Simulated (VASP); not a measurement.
# BP (F-43m) in VASP: single point with LDA

Aim: the single point of BP with LDA.

Program: VASP 6.6.1. These are calculated values, not measurements. Logs are shortened: lines on timing, memory, paths and dates and some standing lists are left out, and cuts for length are marked.

### Step 1. The cell of the first run

The structure is cubic, space group F-43m (No. 216). The conventional cell has a = 4.538 Å, b = 4.538 Å, c = 4.538 Å, α = 90.00°, β = 90.00°, γ = 90.00°. Within 2.6 Å of B (site symmetry -43m) lie 4 P at 1.97 Å. P (site symmetry -43m) has 4 B at 1.97 Å within 2.6 Å.

### Step 2. Single point, LDA

The input, INCAR:

```
SYSTEM = BP
PREC     = Accurate       ! precision mode
ENCUT    = 520            ! plane-wave cutoff, eV
EDIFF    = 1E-6           ! SCF threshold, eV
ISMEAR   = 0              ! smearing method
SIGMA    = 0.01           ! smearing width, eV
LREAL    = .FALSE.        ! projectors in reciprocal space
LASPH    = .TRUE.         ! aspherical terms in the spheres
NELM     = 100            ! most SCF steps
ALGO     = Normal         ! electronic algorithm
ISIF     = 2              ! what is computed and relaxed
LWAVE    = .FALSE.        ! write WAVECAR
LCHARG   = .TRUE.         ! write CHGCAR
GGA      = CA             ! functional
LELF     = .TRUE.         ! ELF
LVHAR    = .TRUE.       
NBANDS   = 11             ! bands
LUSENCCL = .FALSE.
```

The input, KPOINTS:

```
Automatic mesh
0
G
  4 4 4
  0 0 0
```

The input, POSCAR:

```
BP
1.0
    0.0000000000      2.2690000000      2.2690000000
    2.2690000000      0.0000000000      2.2690000000
    2.2690000000      2.2690000000      0.0000000000
B P
1 1
Direct
    0.0000000000      0.0000000000      0.0000000000
    0.7500000000      0.7500000000      0.7500000000
```

Potentials or basis: VASP PAW LDA potentials, release 64 (B, P).

Launch:

```bash
cat potpaw_LDA.64/B/POTCAR potpaw_LDA.64/P/POTCAR > POTCAR
mpirun -np 1 vasp_std > vasp.out
```

OUTCAR:

```text
SYSTEM = BP
   PREC = Accurate
   ENCUT = 520
   EDIFF = 1E-6
   ISMEAR = 0
   LREAL = .FALSE.
   LASPH = .TRUE.
   NELM = 100
   ISIF = 2
   GGA = CA

 ion  position               nearest neighbor table
   1  0.000  0.000  0.000-   2 1.97   2 1.97   2 1.97   2 1.97
   2  0.750  0.750  0.750-   1 1.97   1 1.97   1 1.97   1 1.97

  LATTYP: Found a face centered cubic cell.
 ALAT       =     4.5380000000

  Lattice vectors:

 A1 = (   0.0000000000,   2.2690000000,   2.2690000000)
 A2 = (   2.2690000000,   0.0000000000,   2.2690000000)
 A3 = (   2.2690000000,   2.2690000000,   0.0000000000)

Analysis of symmetry for initial positions (statically):
=====================================================================
 Subroutine PRICEL returns:
 Original cell was already a primitive cell.

 Routine SETGRP: Setting up the symmetry group for a
 face centered cubic supercell.

 Subroutine GETGRP returns: Found 24 space group operations
 (whereof 24 operations were pure point group operations)
 out of a pool of 48 trial point group operations.

The static configuration has the point symmetry T_d .

Analysis of symmetry for dynamics (positions and initial velocities):
=====================================================================
 Subroutine PRICEL returns:
 Original cell was already a primitive cell.

 Routine SETGRP: Setting up the symmetry group for a
 face centered cubic supercell.

 Subroutine GETGRP returns: Found 24 space group operations
 (whereof 24 operations were pure point group operations)
 out of a pool of 48 trial point group operations.

The dynamic configuration has the point symmetry T_d .

 Subroutine INISYM returns: Found 24 space group operations
 (whereof 24 operations are pure point group operations),
 and found     1 'primitive' translations

----------------------------------------------------------------------------------------

                                     Primitive cell

  volume of cell :      23.3633

  direct lattice vectors                    reciprocal lattice vectors
     0.000000000  2.269000000  2.269000000    -0.220361393  0.220361393  0.220361393
     2.269000000  0.000000000  2.269000000     0.220361393 -0.220361393  0.220361393
     2.269000000  2.269000000  0.000000000     0.220361393  0.220361393 -0.220361393

  length of vectors
     3.208850573  3.208850573  3.208850573     0.381677128  0.381677128  0.381677128

  position of ions in fractional coordinates (direct lattice)
     0.000000000  0.000000000  0.000000000
     0.750000000  0.750000000  0.750000000

  ion indices of the primitive-cell ions
   primitive index   ion index
                 1           1
                 2           2

----------------------------------------------------------------------------------------

 KPOINTS: Automatic mesh

Automatic generation of k-mesh.
 Grid dimensions read from file:
 generate k-points for:    4    4    4

 Generating k-lattice:

  Cartesian coordinates                     Fractional coordinates (reciprocal lattice)
    -0.055090348  0.055090348  0.055090348     0.250000000  0.000000000  0.000000000
     0.055090348 -0.055090348  0.055090348     0.000000000  0.250000000  0.000000000
     0.055090348  0.055090348 -0.055090348     0.000000000  0.000000000  0.250000000

  Length of vectors
     0.095419282  0.095419282  0.095419282

  Shift w.r.t. Gamma in fractional coordinates (k-lattice)
     0.000000000  0.000000000  0.000000000

 Subroutine IBZKPT returns following result:
 ===========================================

 Found      8 irreducible k-points:

 Following reciprocal coordinates:
            Coordinates               Weight
  0.000000  0.000000  0.000000      1.000000
  0.250000  0.000000  0.000000      8.000000
  0.500000  0.000000  0.000000      4.000000
  0.250000  0.250000  0.000000      6.000000
  0.500000  0.250000  0.000000     24.000000
 -0.250000  0.250000  0.000000     12.000000
  0.500000  0.500000  0.000000      3.000000
 -0.250000  0.500000  0.250000      6.000000
   k-points           NKPTS =      8   k-points in BZ     NKDIM =      8   number of bands    NBANDS=     11
   number of dos      NEDOS =    301   number of ions     NIONS =      2
   total plane-waves  NPLWV =  13824
   dimension x,y,z NGX =    24 NGY =   24 NGZ =   24
   dimension x,y,z NGXF=    48 NGYF=   48 NGZF=   48
   ions per type =               1   1
   NGX,Y,Z   is equivalent  to a cutoff of  12.43, 12.43, 12.43 a.u.
   NGXF,Y,Z  is equivalent  to a cutoff of  24.87, 24.87, 24.87 a.u.
 SYSTEM =  BP
   PREC   = accura    normal or accurate (medium, high low for compatibility)
   ISTART =      0    job   : 0-new  1-cont  2-samecut
   ICHARG =      2    charge: 1-file 2-atom 10-const
   ISPIN  =      1    spin polarized calculation?
   LNONCOLLINEAR =      F non collinear calculations
   LSORBIT =      F    spin-orbit coupling
   LASPH  =      T    aspherical Exc in radial PAW
   ENCUT  =  520.0 eV  38.22 Ry    6.18 a.u.   5.97  5.97  5.97*2*pi/ulx,y,z
   NELM   =    100;   NELMIN=  2; NELMDL= -5     # of ELM steps
   EDIFF  = 0.1E-05   stopping-criterion for ELM
   LREAL  =      F    real-space projection
   EDIFFG = 0.1E-04   stopping-criterion for IOM
   NSW    =      0    number of steps for IOM
   IBRION =     -1    ionic relax: 0-MD 1-quasi-New 2-CG
   NFREE  =      0    steps in history (QN), initial steepest desc. (CG)
   ISIF   =      2    stress and relaxation
   ISYM   =      2    0-nonsym 1-usesym 2-fastsym
   POTIM  = 0.5000    time-step for ionic-motion
   TEBEG  =    0.0;   TEEND  =   0.0 temperature during run
   PSTRESS=    0.0 pullay stress
   NELECT =       8.0000    total number of electrons
   NUPDOWN=      -1.0000    fix difference up-down
   EMIN   =  10.00;   EMAX   =-10.00  energy-range for DOS
   EFERMI =   0.00;   METHOD = LEGACY
   ISMEAR =     0;   SIGMA  =   0.01  broadening in eV -4-tet -1-fermi 0-gaus
   EFERMI_NEDOS =   21; number of points for ismear=-14 and -15
   IALGO  =     38    algorithm
   IMIX   =      4    mixing-type and parameters
     AMIX     =   0.40;   BMIX     =  1.00
     AMIX_MAG =   1.60;   BMIX_MAG =  1.00
  volume/ion in A,a.u.               =      11.68        78.83
  Fermi-wavevector in a.u.,A,eV,Ry     =   1.145320  2.164342 17.847562  1.311759
  Thomas-Fermi vector in A             =   2.282009
   LORBIT       =      0    0 simple, 1 ext, 2 COOP (PROOUT), +10 PAW based schemes
   GGA     = CA    functional components
   LHFCALC =     F    Hartree Fock is set to
   AEXX    =    0.0000 exact exchange contribution
   IVDW    =     0    specifies the selected vdW correction
   LEPSILON=     F    determine dielectric tensor
   LRPA    =     F    only Hartree local field effects (RPA)
 non-spin polarized calculation
 Gauss-broadening in eV      SIGMA  =   0.01
  energy-cutoff  :      520.00
  volume of cell :       23.36
 maximum number of plane-waves:       637
   NGX = 11   NGY = 11   NGZ = 11

 number of electron       8.0000000 magnetization

 Free energy of the ion-electron system (eV)
  ---------------------------------------------------
  ext. energy  EPLUGINS =         0.00000000
  ---------------------------------------------------
  free energy    TOTEN  =       -14.21428736 eV

  energy without entropy =      -14.21428736  energy(sigma->0) =      -14.21428736

 E-fermi :   7.5106     XC(G=0): -11.0766

 val. band max:        7.4475208164   @ k =   0.0000   0.0000   0.0000
 cond. band min:       8.7186984647   @ k =   0.5000   0.5000   0.0000
 fundamental gap:      1.2711776483
 Fermi energy:         7.5105587933

 k-point     1 :       0.0000    0.0000    0.0000
  band No.  band energies     occupation
      1      -7.9599      2.00000
      2       7.4475      2.00000
      3       7.4475      2.00000
      4       7.4475      2.00000
      5      10.8066      0.00000
      6      10.8066      0.00000
      7      10.8066      0.00000
      8      14.8131      0.00000
      9      18.6705      0.00000
     10      19.6026      0.00000
     11      19.6026      0.00000

 k-point     2 :       0.2500    0.0000    0.0000
  band No.  band energies     occupation
      1      -6.8543      2.00000
      2       2.6142      2.00000
      3       6.3315      2.00000
      4       6.3315      2.00000
      5      11.4148      0.00000
      6      12.1616      0.00000
      7      12.1616      0.00000
      8      16.9255      0.00000
      9      18.3682      0.00000
     10      18.3682      0.00000
     11      20.2435      0.00000

 k-point     3 :       0.5000    0.0000    0.0000
  band No.  band energies     occupation
      1      -4.6234      2.00000
      2      -1.5809      2.00000
      3       5.6945      2.00000
      4       5.6945      2.00000
      5      11.2145      0.00000
      6      12.1028      0.00000
      7      12.1028      0.00000
      8      17.3382      0.00000
      9      21.9715      0.00000
     10      21.9991      0.00000
     11      21.9991      0.00000

 k-point     4 :       0.2500    0.2500    0.0000
  band No.  band energies     occupation
      1      -6.4792      2.00000
      2       3.8045      2.00000
      3       4.7109      2.00000
      4       4.7109      2.00000
      5       9.1880      0.00000
      6      12.2944      0.00000
      7      15.1057      0.00000
      8      15.1057      0.00000
      9      19.4916      0.00000
     10      21.1907      0.00000
     11      22.5440      0.00000

 k-point     5 :       0.5000    0.2500    0.0000
  band No.  band energies     occupation
      1      -4.2361      2.00000
      2      -0.2109      2.00000
      3       2.6695      2.00000
      4       4.2577      2.00000
      5       9.8920      0.00000
      6      13.7679      0.00000
      7      15.5297      0.00000
      8      15.7355      0.00000
      9      20.4327      0.00000
     10      22.1761      0.00000
     11      24.5813      0.00000

 k-point     6 :      -0.2500    0.2500    0.0000
  band No.  band energies     occupation
      1      -5.1346      2.00000
      2       1.0225      2.00000
      3       2.1918      2.00000
      4       5.5142      2.00000
      5      11.2322      0.00000
      6      13.7650      0.00000
      7      14.8907      0.00000
      8      16.0964      0.00000
      9      17.3768      0.00000
     10      19.9580      0.00000
     11      24.7405      0.00000

 k-point     7 :       0.5000    0.5000    0.0000
  band No.  band energies     occupation
      1      -3.1242      2.00000
      2      -1.0496      2.00000
      3       3.3303      2.00000
      4       3.3303      2.00000
      5       8.7187      0.00000
      6       8.9704      0.00000
      7      19.4391      0.00000
      8      19.4391      0.00000
      9      22.4218      0.00000
     10      24.2066      0.00000
     11      25.3636      0.00000

 k-point     8 :      -0.2500    0.5000    0.2500
  band No.  band energies     occupation
      1      -2.8402      2.00000
      2      -0.4951      2.00000
      3       1.7346      2.00000
      4       1.9367      2.00000
      5      12.6762      0.00000
      6      14.0869      0.00000
      7      14.6072      0.00000
      8      14.8909      0.00000
      9      20.1597      0.00000
     10      23.5599      0.00000
     11      23.6473      0.00000

------------------------ aborting loop because EDIFF is reached ----------------------------------------

  FORCE on cell =-STRESS in cart. coord.  units (eV):
  Direction    XX          YY          ZZ          XY          YZ          ZX
  --------------------------------------------------------------------------------------
  -------------------------------------------------------------------------------------
  Total       -0.6253728     -0.6253728     -0.6253728     -0.0000000     -0.0000000     -0.0000000
  in kB      -42.8860548    -42.8860548    -42.8860548     -0.0000000     -0.0000000     -0.0000000
  external PRESSURE =     -42.8860548 kB  Pullay stress =       0.0000000 kB

 VOLUME and BASIS-vectors are now :
 -----------------------------------------------------------------------------
  energy-cutoff  :      520.00
  volume of cell :       23.36
      direct lattice vectors                 reciprocal lattice vectors
     0.000000000  2.269000000  2.269000000    -0.220361393  0.220361393  0.220361393
     2.269000000  0.000000000  2.269000000     0.220361393 -0.220361393  0.220361393
     2.269000000  2.269000000  0.000000000     0.220361393  0.220361393 -0.220361393

 POSITION                                       TOTAL-FORCE (eV/Angst)
 -----------------------------------------------------------------------------------
      0.00000      0.00000      0.00000        -0.000000      0.000000     -0.000000
      3.40350      3.40350      3.40350         0.000000     -0.000000      0.000000
 -----------------------------------------------------------------------------------
    total drift:                               -0.000000     -0.000000     -0.000000

  FREE ENERGIE OF THE ION-ELECTRON SYSTEM (eV)
  ---------------------------------------------------
  free  energy   TOTEN  =       -14.2142873634 eV

  energy  without entropy=      -14.2142873634  energy(sigma->0) =      -14.21428736
```

Run time: 11 s. Hardware: 1 × NVIDIA H100 80GB with 1 thread of AMD EPYC 7R13 (Zen 3), shared host; peak memory 1.2 GiB.

What came out:

```
Free energy            : -14.2143 eV
Pressure               : -4.3 GPa
Band gap on the k mesh : 1.27 eV, indirect (least direct gap 3.36 eV)
```

Levels at points of the mesh, in eV from the valence-band top:
```csv
k point,band 1,band 2,band 3,band 4,band 5,band 6,band 7,band 8,band 9
"(0.00, 0.00, 0.00)",-15.41,0.00,0.00,0.00,3.36,3.36,3.36,7.37,11.22
"(0.50, 0.00, 0.00)",-12.07,-9.03,-1.75,-1.75,3.77,4.66,4.66,9.89,14.52
"(0.50, 0.50, 0.00)",-10.57,-8.50,-4.12,-4.12,1.27,1.52,11.99,11.99,14.97
```

Caveat: the k points lie up to 0.60 Å⁻¹ apart. As with any semilocal functional, this LDA gap is likely too small.
